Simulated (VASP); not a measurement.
# LiPb (Pm-3m) in VASP: notebook

Runs on LiPb. Level: r2SCAN. Tasks: relaxation of cell and atoms, relaxation of the atoms.

Everything below comes from runs of VASP 6.6.1. Logs are shortened: lines on timing, memory, paths and dates and some standing lists are left out, and cuts for length are marked.

## 1. The cell of the first run

It takes space group Pm-3m (No. 221, cubic). The conventional cell has a = 3.522 Å, b = 3.522 Å, c = 3.522 Å, α = 90.00°, β = 90.00°, γ = 90.00°. Within 4.0 Å of Li (site symmetry m-3m) lie 8 Pb at 3.05 Å and 6 Li at 3.52 Å. Within 4.0 Å of Pb (site symmetry m-3m) lie 8 Li at 3.05 Å and 6 Pb at 3.52 Å.

## 2. Relaxation of cell and atoms, r2SCAN

POSCAR

```
LiPb
1.0
    3.5220000000      0.0000000000      0.0000000000
    0.0000000000      3.5220000000      0.0000000000
    0.0000000000      0.0000000000      3.5220000000
Li Pb
1 1
Direct
    0.5000000000      0.5000000000      0.5000000000
    0.0000000000      0.0000000000      0.0000000000
```

INCAR.step1

```
  PREC = Accurate
  ENCUT = 600
  ISMEAR = -1
  SIGMA = 0.1
  LREAL = False
  LASPH = True
  NELM = 100
  GGA = PE
  ALGO = Normal
  EDIFF = 1E-4
  LWAVE = True
  LCHARG = False
```

INCAR.step2

```
  PREC = Accurate
  ENCUT = 600
  EDIFF = 1E-6
  ISMEAR = -1
  SIGMA = 0.1
  LREAL = False
  LASPH = True
  NELM = 100
  ALGO = Normal
  ISIF = 3
  LWAVE = False
  LCHARG = False
  METAGGA = R2SCAN
  LMIXTAU = True
  IBRION = 2
  NSW = 80
  EDIFFG = -0.01
  ISTART = 1
```

KPOINTS

```
Automatic mesh
0
Gamma
  9 9 9
```

Potentials or basis: VASP PAW PBE potentials, release 64 (Li_sv, Pb_d).

On the command line:

```console
> cat potpaw_PBE.64/Li_sv/POTCAR potpaw_PBE.64/Pb_d/POTCAR > POTCAR
> cp INCAR.step1 INCAR
> mpirun -np 1 vasp_std > vasp.out
> cp INCAR.step2 INCAR
> mpirun -np 1 vasp_std > vasp.out
```

OUTCAR:

```text
PREC = Accurate
   ENCUT = 600
   EDIFF = 1E-6
   ISMEAR = -1
   LREAL = False
   LASPH = True
   NELM = 100
   ISIF = 3
   METAGGA = R2SCAN
   IBRION = 2
   NSW = 80
   EDIFFG = -0.01
   ISTART = 1

 ion  position               nearest neighbor table
   1  0.500  0.500  0.500-   2 3.05   2 3.05   2 3.05   2 3.05   2 3.05   2 3.05   2 3.05   2 3.05

   2  0.000  0.000  0.000-   1 3.05   1 3.05   1 3.05   1 3.05   1 3.05   1 3.05   1 3.05   1 3.05

  LATTYP: Found a simple cubic cell.
 ALAT       =     3.5220000000

  Lattice vectors:

 A1 = (   3.5220000000,   0.0000000000,   0.0000000000)
 A2 = (   0.0000000000,   3.5220000000,   0.0000000000)
 A3 = (   0.0000000000,   0.0000000000,   3.5220000000)

Analysis of symmetry for initial positions (statically):
=====================================================================
 Subroutine PRICEL returns:
 Original cell was already a primitive cell.

 Routine SETGRP: Setting up the symmetry group for a
 simple cubic supercell.

 Subroutine GETGRP returns: Found 48 space group operations
 (whereof 48 operations were pure point group operations)
 out of a pool of 48 trial point group operations.

The static configuration has the point symmetry O_h .

Analysis of symmetry for dynamics (positions and initial velocities):
=====================================================================
 Subroutine PRICEL returns:
 Original cell was already a primitive cell.

 Routine SETGRP: Setting up the symmetry group for a
 simple cubic supercell.

 Subroutine GETGRP returns: Found 48 space group operations
 (whereof 48 operations were pure point group operations)
 out of a pool of 48 trial point group operations.

The dynamic configuration has the point symmetry O_h .

 Subroutine INISYM returns: Found 48 space group operations
 (whereof 48 operations are pure point group operations),
 and found     1 'primitive' translations

----------------------------------------------------------------------------------------

                                     Primitive cell

  volume of cell :      43.6886

  direct lattice vectors                    reciprocal lattice vectors
     3.522000000  0.000000000  0.000000000     0.283929585  0.000000000  0.000000000
     0.000000000  3.522000000  0.000000000     0.000000000  0.283929585  0.000000000
     0.000000000  0.000000000  3.522000000     0.000000000  0.000000000  0.283929585

[... 102 lines left out ...]
     AMIX     =   0.40;   BMIX     =  1.00
     AMIX_MAG =   1.60;   BMIX_MAG =  1.00
  volume/ion in A,a.u.               =      21.84       147.41
  Fermi-wavevector in a.u.,A,eV,Ry     =   1.195185  2.258572 19.435475  1.428467
  Thomas-Fermi vector in A             =   2.331157
   LORBIT       =      0    0 simple, 1 ext, 2 COOP (PROOUT), +10 PAW based schemes
   METAGGA = R2SCAN    functional components
   LHFCALC =     F    Hartree Fock is set to
   AEXX    =    0.0000 exact exchange contribution
   IVDW    =     0    specifies the selected vdW correction
   LEPSILON=     F    determine dielectric tensor
   LRPA    =     F    only Hartree local field effects (RPA)
 conjugate gradient relaxation of ions
 non-spin polarized calculation
  energy-cutoff  :      600.00
  volume of cell :       43.69
 maximum number of plane-waves:      1466
   NGX = 15   NGY = 15   NGZ = 15

--------------------------------------- Ionic step        1  -------------------------------------------

 number of electron      17.0000015 magnetization

 Free energy of the ion-electron system (eV)
  ---------------------------------------------------
  ext. energy  EPLUGINS =         0.00000000
  ---------------------------------------------------
  free energy    TOTEN  =       -59.33476779 eV

  energy without entropy =      -59.31196995  energy(sigma->0) =      -59.32336887

------------------------ aborting loop because EDIFF is reached ----------------------------------------

  FORCE on cell =-STRESS in cart. coord.  units (eV):
  Direction    XX          YY          ZZ          XY          YZ          ZX
  --------------------------------------------------------------------------------------
  -------------------------------------------------------------------------------------
  Total        0.0891619      0.0891619      0.0891619     -0.0000000     -0.0000000      0.0000000
  in kB        3.2698037      3.2698037      3.2698037     -0.0000000     -0.0000000      0.0000000
  external PRESSURE =       3.2698037 kB  Pullay stress =       0.0000000 kB
[... 59 lines left out ...]
--------------------------------------- Ionic step        3  -------------------------------------------

 number of electron      17.0000014 magnetization

 Free energy of the ion-electron system (eV)
  ---------------------------------------------------
  ext. energy  EPLUGINS =         0.00000000
  ---------------------------------------------------
  free energy    TOTEN  =       -59.33521252 eV

  energy without entropy =      -59.31209584  energy(sigma->0) =      -59.32365418

 E-fermi :   5.6034     XC(G=0): -10.2072

 val. band max:        5.5684891690   @ k =   0.4444   0.3333   0.3333
 cond. band min:       5.6177152382   @ k =   0.3333   0.2222   0.0000
 fundamental gap:      0.0492260692
 Fermi energy:         5.6033678368

 k-point     1 :       0.0000    0.0000    0.0000
  band No.  band energies     occupation
      1     -42.9590      2.00000
      2     -11.9558      2.00000
      3     -11.9558      2.00000
      4     -11.6849      2.00000
      5     -11.6849      2.00000
      6     -11.6849      2.00000
      7      -5.5481      2.00000
      8       7.9846      0.00000
      9       7.9846      0.00000
     10       7.9846      0.00000
     11      11.9217      0.00000
     12      12.3451      0.00000
[... 331 lines left out ...]
 k-point    24 :       0.4444    0.3333    0.1111
  band No.  band energies     occupation
      1     -42.9571      2.00000
      2     -11.8527      2.00000
      3     -11.8128      2.00000
      4     -11.7739      2.00000
      5     -11.7525      2.00000
      6     -11.6074      2.00000
      7      -2.6874      2.00000
      8       2.5133      2.00000
      9       4.1942      2.00000
     10       9.1912      0.00000
     11       9.9586      0.00000
     12      13.3646      0.00000

 [... further k-points ...]

------------------------ aborting loop because EDIFF is reached ----------------------------------------

  FORCE on cell =-STRESS in cart. coord.  units (eV):
  Direction    XX          YY          ZZ          XY          YZ          ZX
  --------------------------------------------------------------------------------------
  -------------------------------------------------------------------------------------
  Total        0.0036205      0.0036205      0.0036205     -0.0000000      0.0000000     -0.0000000
  in kB        0.1314563      0.1314563      0.1314563     -0.0000000      0.0000000     -0.0000000
  external PRESSURE =       0.1314563 kB  Pullay stress =       0.0000000 kB
[... 17 lines left out ...]
  FREE ENERGIE OF THE ION-ELECTRON SYSTEM (eV)
  ---------------------------------------------------
  free  energy   TOTEN  =       -59.3352125154 eV

  energy  without entropy=      -59.3120958429  energy(sigma->0) =      -59.32365418

 reached required accuracy - stopping structural energy minimisation
```

OUTCAR.step1:

```text
PREC = Accurate
   ENCUT = 600
   ISMEAR = -1
   LREAL = False
   LASPH = True
[... 581 lines left out ...]
      1.76100      1.76100      1.76100         0.000000      0.000000      0.000000
      0.00000      0.00000      0.00000         0.000000      0.000000      0.000000
 -----------------------------------------------------------------------------------
    total drift:                               -0.000000      0.000000      0.000000

  FREE ENERGIE OF THE ION-ELECTRON SYSTEM (eV)
  ---------------------------------------------------
  free  energy   TOTEN  =        -6.0213554710 eV

  energy  without entropy=       -5.9971069708  energy(sigma->0) =       -6.00923122
```

Run time: 2.3 min. Hardware: 1 thread of Intel Xeon 6975P-C (Granite Rapids), shared host; peak memory 0.18 GiB.

Results:

```yaml
Free_energy: -59.3352 eV
Relaxed_volume: 22.06 Å³/atom
Relaxed_cell: a = 3.534 Å, b = 3.534 Å, c = 3.534 Å, α = 90.00°, β = 90.00°, γ = 90.00°
Space_group_after_relaxing_to_0.1_Å: Pm-3m (No. 221)
Energy_gained_by_relaxing: 0.2 meV/atom
Ionic_steps: 3
Pressure_after_relaxing: 0.0 GPa
Band_gap_on_the_k_mesh: zero (an odd number of electrons rules out a gap without spin polarisation)
```

Step by step:
```
step  energy change (eV)  largest force (eV/Å)  pressure (GPa)  volume (Å³)
   1              0.0000                0.0000            0.33        43.69
   2             -0.0004                0.0000            0.12        43.97
   3             -0.0004                0.0000            0.01        44.13
```

Final structure:
```xyz
2
Lattice="3.5337 0.0000 0.0000 0.0000 3.5337 0.0000 0.0000 0.0000 3.5337" Properties=species:S:1:pos:R:3 pbc="T T T"
Li    1.7669    1.7669    1.7669
Pb    0.0000    0.0000    0.0000
```

Levels at points of the mesh, in eV from the Fermi level:
```tsv
k point	band 6	band 7	band 8	band 9	band 10	band 11
(0.00, 0.00, 0.00)	-17.29	-11.15	2.38	2.38	2.38	6.32
```

Caveat: the cutoff is under 1.25 times the usual one of these potentials, so pressure, stress and relaxed cells hold a basis-set (Pulay) error; the PAW data sets were made with another functional, which shifts forces and pressure a little; spin-orbit coupling is left out, which moves the levels of the heavy elements. Zero-point motion and thermal expansion aren't in these numbers.

## 3. Relaxation of the atoms, r2SCAN

This run uses another cell than the first one, of 20.85 Å³/atom.

POSCAR

```
LiPb
1.0
    3.4678177200      0.0000000000      0.0000000000
    0.0000000000      3.4678177200      0.0000000000
    0.0000000000      0.0000000000      3.4678177200
Li Pb
1 1
Direct
    0.5000000000      0.5000000000      0.5000000000
    0.0000000000      0.0000000000      0.0000000000
```

INCAR.step1

```
PREC = Accurate
ENCUT = 520
ISMEAR = -1
SIGMA = 0.1
LREAL = F
LASPH = T
NELM = 60
GGA = PE
ALGO = Normal
EDIFF = 1E-4
LWAVE = T
LCHARG = F
```

INCAR.step2

```
PREC = Accurate
ENCUT = 520
EDIFF = 1E-7
ISMEAR = -1
SIGMA = 0.1
LREAL = F
LASPH = T
NELM = 60
ALGO = Normal
ISIF = 2
LWAVE = F
LCHARG = F
METAGGA = R2SCAN
LMIXTAU = T
IBRION = 2
NSW = 50
EDIFFG = -0.01
ISTART = 1
```

KPOINTS

```
regular mesh
0
Gamma
  10 10 10
```

Potentials or basis: VASP PAW PBE potentials, release 64 (Li_sv, Pb_d).

On the command line:

```console
> cat potpaw_PBE.64/Li_sv/POTCAR potpaw_PBE.64/Pb_d/POTCAR > POTCAR
> cp INCAR.step1 INCAR
> mpirun -np 1 vasp_std > vasp.out
> cp INCAR.step2 INCAR
> mpirun -np 1 vasp_std > vasp.out
```

Run time: 1.7 min. Hardware: 1 thread of Intel Xeon 6975P-C (Granite Rapids), shared host; peak memory 0.18 GiB.

Results (log left out):

- Free energy: -59.3274 eV
- Band gap on the k mesh: zero (an odd number of electrons rules out a gap without spin polarisation)

Final structure:
```
CELL_PARAMETERS angstrom
3.46782 0.00000 0.00000
0.00000 3.46782 0.00000
0.00000 0.00000 3.46782
ATOMIC_POSITIONS crystal
Li 0.50000 0.50000 0.50000
Pb 0.00000 0.00000 0.00000
```

Levels at points of the mesh, in eV from the Fermi level:
| k point | band 6 | band 7 | band 8 | band 9 | band 10 | band 11 |
| --- | --- | --- | --- | --- | --- | --- |
| (0.00, 0.00, 0.00) | -17.26 | -11.42 | 2.50 | 2.50 | 2.50 | 6.93 |
| (0.50, 0.00, 0.00) | -17.25 | -9.63 | -4.47 | 5.07 | 5.07 | 7.06 |
| (0.50, 0.50, 0.00) | -17.11 | -7.59 | -3.20 | -3.20 | 2.75 | 7.27 |
| (0.50, 0.50, 0.50) | -17.10 | -5.66 | -0.83 | -0.83 | -0.83 | 2.83 |

Caveat: the cutoff is under 1.25 times the usual one of these potentials, so pressure, stress and relaxed cells hold a basis-set (Pulay) error; the relaxation stopped at its first step, so nothing moved; the PAW data sets were made with another functional, which shifts forces and pressure a little; spin-orbit coupling is left out, which moves the levels of the heavy elements.

The gap in the log of VASP goes by the Fermi energy; the results here count the filled bands.